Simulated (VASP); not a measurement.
# BeTe in VASP: notebook

BeTe is run at these levels: PBE; tasks: single point, relaxation of cell and atoms.

Everything below comes from runs of VASP 6.6.1. Logs are shortened: lines on timing, memory, paths and dates and some standing lists are left out, and cuts for length are marked.

**1. The cell of the first run**

Symmetry: Cm, No. 8, monoclinic system. The conventional cell has a = 6.861 Å, b = 4.103 Å, c = 3.842 Å, α = 90.00°, β = 123.03°, γ = 90.00°. Within 3.1 Å of Be (site symmetry m) lie 4 Te at 2.37 to 2.81 Å. Te (site symmetry m) has 4 Be at 2.37 to 2.81 Å within 3.1 Å.

**2. Single point, PBE**

Input file INCAR:

```
SYSTEM = BeTe
PREC     = Accurate       ! precision mode
ENCUT    = 520            ! plane-wave cutoff, eV
EDIFF    = 1E-7           ! SCF threshold, eV
ISMEAR   = 0              ! smearing method
SIGMA    = 0.1            ! smearing width, eV
LREAL    = .False.        ! projectors in reciprocal space
LASPH    = .True.         ! aspherical terms in the spheres
NELM     = 80             ! most SCF steps
ALGO     = Normal         ! electronic algorithm
ISIF     = 2              ! what is computed and relaxed
LWAVE    = .False.        ! write WAVECAR
LCHARG   = .False.        ! write CHGCAR
GGA      = PE             ! functional
NBANDS   = 11             ! bands
```

Input file KPOINTS:

```
Automatic mesh
0
Gamma
  6 6 6
  0 0 0
```

Input file POSCAR:

```
BeTe
1.0
    3.4305362400     -2.0514625200      0.0000000000
    3.4305362400      2.0514625200      0.0000000000
   -2.0942023500      0.0000000000      3.2212171100
Be Te
1 1
Direct
    0.0262689800      0.0262689800      0.9857917400
    0.7237310200      0.7237310200      0.2642082600
```

Potentials or basis: VASP PAW PBE potentials, release 64 (Be, Te).

The run is started by

```console
$ cat potpaw_PBE.64/Be/POTCAR potpaw_PBE.64/Te/POTCAR > POTCAR
$ mpirun -np 1 vasp_std > vasp.out
```

OUTCAR:

```text
SYSTEM = BeTe
   PREC = Accurate
   ENCUT = 520
   EDIFF = 1E-7
   ISMEAR = 0
   LREAL = .False.
   LASPH = .True.
   NELM = 80
   ISIF = 2
   GGA = PE

 ion  position               nearest neighbor table
   1  0.026  0.026  0.986-   2 2.37   2 2.37   2 2.39   2 2.81
   2  0.724  0.724  0.264-   1 2.37   1 2.37   1 2.39   1 2.81

  LATTYP: Found a base centered monoclinic cell.
 ALAT       =     6.8610724800
 B/A-ratio  =     0.5980005388
 C/A-ratio  =     0.5599889571
 COS(beta)  =    -0.5450635903

  Lattice vectors:

 A1 = (   3.4305362400,  -2.0514625200,   0.0000000000)
 A2 = (   3.4305362400,   2.0514625200,   0.0000000000)
 A3 = (  -2.0942023500,   0.0000000000,   3.2212171100)

Analysis of symmetry for initial positions (statically):
=====================================================================
 Subroutine PRICEL returns:
 Original cell was already a primitive cell.

 Routine SETGRP: Setting up the symmetry group for a
 base centered monoclinic supercell.

 Subroutine GETGRP returns: Found  2 space group operations
 (whereof  2 operations were pure point group operations)
 out of a pool of  4 trial point group operations.

The static configuration has the point symmetry C_1h.

Analysis of symmetry for dynamics (positions and initial velocities):
=====================================================================
 Subroutine PRICEL returns:
 Original cell was already a primitive cell.

 Routine SETGRP: Setting up the symmetry group for a
 base centered monoclinic supercell.

 Subroutine GETGRP returns: Found  2 space group operations
 (whereof  2 operations were pure point group operations)
 out of a pool of  4 trial point group operations.

The dynamic configuration has the point symmetry C_1h.

 Subroutine INISYM returns: Found  2 space group operations
 (whereof  2 operations are pure point group operations),
 and found     1 'primitive' translations

----------------------------------------------------------------------------------------

                                     Primitive cell

  volume of cell :      45.3394

  direct lattice vectors                    reciprocal lattice vectors
     3.430536240 -2.051462520  0.000000000     0.145749808 -0.243728557  0.094755982
     3.430536240  2.051462520  0.000000000     0.145749808  0.243728557  0.094755982
    -2.094202350  0.000000000  3.221217110     0.000000000  0.000000000  0.310441664

  length of vectors
     3.997133644  3.997133644  3.842124823     0.299374869  0.299374869  0.310441664

  position of ions in fractional coordinates (direct lattice)
     0.026268980  0.026268980  0.985791740
     0.723731020  0.723731020  0.264208260

  ion indices of the primitive-cell ions
   primitive index   ion index
                 1           1
                 2           2

----------------------------------------------------------------------------------------

 KPOINTS: Automatic mesh

Automatic generation of k-mesh.
 Grid dimensions read from file:
 generate k-points for:    6    6    6

 Generating k-lattice:

  Cartesian coordinates                     Fractional coordinates (reciprocal lattice)
     0.024291635 -0.040621426  0.015792664     0.166666667  0.000000000 -0.000000000
     0.024291635  0.040621426  0.015792664     0.000000000  0.166666667 -0.000000000
     0.000000000  0.000000000  0.051740277     0.000000000  0.000000000  0.166666667

  Length of vectors
     0.049895812  0.049895812  0.051740277

  Shift w.r.t. Gamma in fractional coordinates (k-lattice)
     0.000000000  0.000000000  0.000000000

 Subroutine IBZKPT returns following result:
 ===========================================

 Found     68 irreducible k-points:

 Following reciprocal coordinates:
            Coordinates               Weight
  0.000000  0.000000  0.000000      1.000000
  0.166667  0.000000  0.000000      4.000000
  0.333333  0.000000  0.000000      4.000000
  0.500000  0.000000  0.000000      2.000000
  0.166667  0.166667  0.000000      2.000000
  0.333333  0.166667  0.000000      4.000000
[... 16 lines left out ...]
 -0.333333  0.166667  0.166667      4.000000
 -0.166667  0.166667  0.166667      4.000000
 [... further k-points ...]
   k-points           NKPTS =     68   k-points in BZ     NKDIM =     68   number of bands    NBANDS=     11
   number of dos      NEDOS =    301   number of ions     NIONS =      2
   total plane-waves  NPLWV =  27000
   dimension x,y,z NGX =    30 NGY =   30 NGZ =   30
   dimension x,y,z NGXF=    60 NGYF=   60 NGZF=   60
   ions per type =               1   1
   NGX,Y,Z   is equivalent  to a cutoff of  12.48, 12.48, 12.98 a.u.
   NGXF,Y,Z  is equivalent  to a cutoff of  24.95, 24.95, 25.96 a.u.
 SYSTEM =  BeTe
   PREC   = accura    normal or accurate (medium, high low for compatibility)
   ISTART =      0    job   : 0-new  1-cont  2-samecut
   ICHARG =      2    charge: 1-file 2-atom 10-const
   ISPIN  =      1    spin polarized calculation?
   LNONCOLLINEAR =      F non collinear calculations
   LSORBIT =      F    spin-orbit coupling
   LASPH  =      T    aspherical Exc in radial PAW
   ENCUT  =  520.0 eV  38.22 Ry    6.18 a.u.   7.43  7.43  7.14*2*pi/ulx,y,z
   NELM   =     80;   NELMIN=  2; NELMDL= -5     # of ELM steps
   EDIFF  = 0.1E-06   stopping-criterion for ELM
   LREAL  =      F    real-space projection
   EDIFFG = 0.1E-05   stopping-criterion for IOM
   NSW    =      0    number of steps for IOM
   IBRION =     -1    ionic relax: 0-MD 1-quasi-New 2-CG
   NFREE  =      0    steps in history (QN), initial steepest desc. (CG)
   ISIF   =      2    stress and relaxation
   ISYM   =      2    0-nonsym 1-usesym 2-fastsym
   POTIM  = 0.5000    time-step for ionic-motion
   TEBEG  =    0.0;   TEEND  =   0.0 temperature during run
   PSTRESS=    0.0 pullay stress
   NELECT =       8.0000    total number of electrons
   NUPDOWN=      -1.0000    fix difference up-down
   EMIN   =  10.00;   EMAX   =-10.00  energy-range for DOS
   EFERMI =   0.00;   METHOD = LEGACY
   ISMEAR =     0;   SIGMA  =   0.10  broadening in eV -4-tet -1-fermi 0-gaus
   EFERMI_NEDOS =   21; number of points for ismear=-14 and -15
   IALGO  =     38    algorithm
   IMIX   =      4    mixing-type and parameters
     AMIX     =   0.40;   BMIX     =  1.00
     AMIX_MAG =   1.60;   BMIX_MAG =  1.00
  volume/ion in A,a.u.               =      22.67       152.98
  Fermi-wavevector in a.u.,A,eV,Ry     =   0.918219  1.735182 11.471429  0.843126
  Thomas-Fermi vector in A             =   2.043276
   LORBIT       =      0    0 simple, 1 ext, 2 COOP (PROOUT), +10 PAW based schemes
   GGA     = PE    functional components
   LHFCALC =     F    Hartree Fock is set to
   AEXX    =    0.0000 exact exchange contribution
   IVDW    =     0    specifies the selected vdW correction
   LEPSILON=     F    determine dielectric tensor
   LRPA    =     F    only Hartree local field effects (RPA)
 non-spin polarized calculation
 Gauss-broadening in eV      SIGMA  =   0.10
  energy-cutoff  :      520.00
  volume of cell :       45.34
 maximum number of plane-waves:      1240
 NGX is ok and might be reduce to    30
   NGX = 15   NGY = 15   NGZ = 15

 number of electron       8.0000000 magnetization

 Free energy of the ion-electron system (eV)
  ---------------------------------------------------
  ext. energy  EPLUGINS =         0.00000000
  ---------------------------------------------------
  free energy    TOTEN  =        -7.26419992 eV

  energy without entropy =       -7.26419924  energy(sigma->0) =       -7.26419958

 E-fermi :   6.2334     XC(G=0):  -9.0185

 val. band max:        5.9757158007   @ k =   0.0000   0.0000   0.0000
 cond. band min:       6.4911244627   @ k =   0.5000   0.5000   0.0000
 fundamental gap:      0.5154086620
 Fermi energy:         6.2334185499

 k-point     1 :       0.0000    0.0000    0.0000
  band No.  band energies     occupation
      1      -7.2399      2.00000
      2       4.0540      2.00000
      3       4.4606      2.00000
      4       5.9757      1.99973
      5       8.2481      0.00000
      6       8.7724      0.00000
      7       9.0021      0.00000
      8       9.0848      0.00000
      9      13.0383      0.00000
     10      14.8133      0.00000
     11      15.3544      0.00000

 k-point     2 :       0.1667    0.0000    0.0000
  band No.  band energies     occupation
      1      -7.0038      2.00000
      2       2.4827      2.00000
      3       4.0085      2.00000
      4       5.6614      2.00000
      5       8.4021      0.00000
      6       9.0918      0.00000
      7       9.6894      0.00000
      8      10.5538      0.00000
      9      13.3649      0.00000
     10      13.6935      0.00000
     11      14.6338      0.00000

 k-point     3 :       0.3333    0.0000    0.0000
  band No.  band energies     occupation
      1      -6.4194      2.00000
      2       0.2702      2.00000
      3       3.4808      2.00000
      4       5.2196      2.00000
      5       8.1887      0.00000
      6       9.1231      0.00000
      7      10.8332      0.00000
      8      12.5120      0.00000
      9      13.4674      0.00000
     10      13.9584      0.00000
     11      15.2608      0.00000

 k-point     4 :       0.5000    0.0000    0.0000
  band No.  band energies     occupation
      1      -6.0308      2.00000
      2      -0.7129      2.00000
      3       3.2709      2.00000
      4       5.0456      2.00000
      5       8.0971      0.00000
      6       8.9781      0.00000
      7      10.9778      0.00000
      8      12.8584      0.00000
      9      14.5967      0.00000
     10      15.1611      0.00000
     11      16.3506      0.00000

 k-point     5 :       0.1667    0.1667    0.0000
  band No.  band energies     occupation
      1      -6.9151      2.00000
      2       2.9969      2.00000
      3       3.2573      2.00000
      4       4.9417      2.00000
      5       7.8341      0.00000
      6       9.7643      0.00000
      7      10.1655      0.00000
      8      10.4300      0.00000
      9      12.6754      0.00000
     10      14.3915      0.00000
     11      15.7775      0.00000
[... 211 lines left out ...]
 k-point    21 :       0.3333    0.1667    0.1667
  band No.  band energies     occupation
      1      -5.9222      2.00000
      2       0.4030      2.00000
      3       1.7568      2.00000
      4       3.6234      2.00000
      5       8.2519      0.00000
      6       9.7667      0.00000
      7      11.2846      0.00000
      8      12.7196      0.00000
      9      14.4322      0.00000
     10      15.6116      0.00000
     11      16.9581      0.00000

 k-point    22 :       0.5000    0.1667    0.1667
  band No.  band energies     occupation
      1      -5.6433      2.00000
      2      -0.0224      2.00000
      3       1.2348      2.00000
      4       3.3929      2.00000
      5       8.9915      0.00000
      6      10.8860      0.00000
      7      11.0788      0.00000
      8      11.9311      0.00000
      9      13.2603      0.00000
     10      17.2641      0.00000
     11      17.7368      0.00000

 k-point    23 :      -0.3333    0.1667    0.1667
  band No.  band energies     occupation
      1      -5.9516      2.00000
      2       0.3513      2.00000
      3       1.7353      2.00000
      4       3.7583      2.00000
      5       8.4662      0.00000
      6       9.7871      0.00000
      7      11.5840      0.00000
      8      12.7694      0.00000
      9      14.2122      0.00000
     10      15.5633      0.00000
     11      16.6891      0.00000

 k-point    24 :      -0.1667    0.1667    0.1667
  band No.  band energies     occupation
      1      -6.4234      2.00000
      2       0.9347      2.00000
      3       2.9939      2.00000
      4       4.3301      2.00000
      5       7.9342      0.00000
      6       9.4615      0.00000
      7      11.7258      0.00000
      8      11.8993      0.00000
      9      13.8277      0.00000
     10      14.8136      0.00000
     11      15.0150      0.00000

 [... further k-points ...]

------------------------ aborting loop because EDIFF is reached ----------------------------------------

  FORCE on cell =-STRESS in cart. coord.  units (eV):
  Direction    XX          YY          ZZ          XY          YZ          ZX
  --------------------------------------------------------------------------------------
  -------------------------------------------------------------------------------------
  Total        0.1010897      0.2539341      0.9481276      0.0000000      0.0000000     -0.3156187
  in kB        3.5722510      8.9733808     33.5043946      0.0000000      0.0000000    -11.1531560
  external PRESSURE =      15.3500088 kB  Pullay stress =       0.0000000 kB

 VOLUME and BASIS-vectors are now :
 -----------------------------------------------------------------------------
  energy-cutoff  :      520.00
  volume of cell :       45.34
      direct lattice vectors                 reciprocal lattice vectors
     3.430536240 -2.051462520  0.000000000     0.145749808 -0.243728557  0.094755982
     3.430536240  2.051462520  0.000000000     0.145749808  0.243728557  0.094755982
    -2.094202350  0.000000000  3.221217110     0.000000000  0.000000000  0.310441664

 POSITION                                       TOTAL-FORCE (eV/Angst)
 -----------------------------------------------------------------------------------
     -1.88421      0.00000      3.17545        -1.165152      0.000000      0.145565
      4.41227      0.00000      0.85107         1.165152      0.000000     -0.145565
 -----------------------------------------------------------------------------------
    total drift:                               -0.000077      0.000000     -0.000021

  FREE ENERGIE OF THE ION-ELECTRON SYSTEM (eV)
  ---------------------------------------------------
  free  energy   TOTEN  =        -7.2641999211 eV

  energy  without entropy=       -7.2641992391  energy(sigma->0) =       -7.26419958
```

It took 18 s on 1 thread of Intel Xeon Platinum 8488C (Sapphire Rapids), shared host; peak memory 0.19 GiB.

What came out:

```
Free energy            : -7.2642 eV
Pressure               : 1.5 GPa
Largest force          : 1.174 eV/Å
Band gap on the k mesh : 0.52 eV, indirect (least direct gap 2.27 eV)
```

Forces on the atoms (eV/Å):
```
Be  -1.165  0.000  0.146
Te   1.165  0.000 -0.146
```

Caveat: spin-orbit coupling is left out, which moves the levels of the heavy elements; forces of over 1 eV/Å act on the atoms, so gaps and moduli don't describe the material at rest. A hybrid or GW would open this gap; PBE tends to underestimate it.

**3. Relaxation of cell and atoms, PBE**

Input file INCAR:

```
PREC     = Accurate       # precision mode
ENCUT    = 600            # plane-wave cutoff, eV
EDIFF    = 1E-6           # SCF threshold, eV
ISMEAR   = 0              # smearing method
SIGMA    = 0.1            # smearing width, eV
LREAL    = F              # projectors in reciprocal space
LASPH    = T              # aspherical terms in the spheres
NELM     = 80             # most SCF steps
ALGO     = Normal         # electronic algorithm
ISIF     = 3              # what is computed and relaxed
LWAVE    = F              # write WAVECAR
LCHARG   = F              # write CHGCAR
GGA      = PE             # functional
IBRION   = 2              # ionic algorithm
NSW      = 90             # ionic steps
EDIFFG   = -0.04          # ionic threshold
```

Input file KPOINTS:

```
regular mesh
0
Gamma
  6 6 6
```

POSCAR is that of step 2.

Potentials or basis: VASP PAW PBE potentials, release 64 (Be, Te).

The run is started by

```console
$ cat potpaw_PBE.64/Be/POTCAR potpaw_PBE.64/Te/POTCAR > POTCAR
$ mpirun -np 1 vasp_std > vasp.out
```

Run time: 63 s. Hardware: 1 thread of Intel Xeon Platinum 8488C (Sapphire Rapids), shared host; peak memory 0.21 GiB.

Results (log left out):

```
Free energy                            : -7.6189 eV
Relaxed volume                         : 22.80 Å³/atom
Relaxed cell                           : a = 4.011 Å, b = 4.011 Å, c = 4.010 Å, α = 120.00°, β = 120.00°, γ = 60.01°
Space group after relaxing (to 0.05 Å) : F-43m (No. 216)
Energy gained by relaxing              : 177.3 meV/atom
Ionic steps                            : 9
Pressure after relaxing                : -0.1 GPa
Largest force after relaxing           : 0.006 eV/Å
Band gap on the k mesh                 : 2.02 eV, indirect (least direct gap 3.62 eV)
```

Forces on the atoms (eV/Å):
```
Be  -0.001  0.000 -0.006
Te   0.001  0.000  0.006
```

Step by step:
```tsv
step	energy change (eV)	largest force (eV/Å)	pressure (GPa)	volume (Å³)
1	0.0000	1.1742	1.53	45.34
2	-0.1410	1.0480	-0.82	46.77
3	-0.2607	0.4699	-3.88	49.37
4	-0.3336	0.1479	-1.36	46.78
5	-0.3346	0.2182	-1.00	46.49
6	-0.3518	0.0991	-0.09	45.63
7	-0.3524	0.1183	0.14	45.45
8	-0.3540	0.0661	0.06	45.52
9	-0.3547	0.0057	-0.06	45.61
```

Final structure:
```
Be Te
1.0
     3.47165   -2.00544   -0.10004
     3.47165    2.00544   -0.10004
    -2.22013    0.00000    3.33941
Be Te
1 1
Cartesian
  0.0001 0.0000 0.0005
  4.6523 0.0000 0.6843
```

Levels at points of the mesh, in eV from the valence-band top:
```
           k point  band 1  band 2  band 3  band 4  band 5  band 6  band 7  band 8
(0.00, 0.00, 0.00)  -12.16   -0.01   -0.01    0.00    3.62    3.62    3.62    3.67
(0.50, 0.00, 0.00)  -10.87   -5.41   -1.10   -1.10    3.02    4.59    4.60    7.82
(0.50, 0.50, 0.00)  -10.40   -5.01   -2.57   -2.57    2.02    2.69    9.57    9.57
(0.00, 0.00, 0.50)  -10.87   -5.41   -1.10   -1.10    3.01    4.59    4.59    7.82
(0.50, 0.00, 0.50)  -10.40   -5.01   -2.57   -2.57    2.02    2.69    9.57    9.57
(0.50, 0.50, 0.50)  -10.87   -5.41   -1.10   -1.10    3.02    4.59    4.60    7.82
```

Caveat: spin-orbit coupling is left out, which moves the levels of the heavy elements.

(Continued in part 2 of 2.)
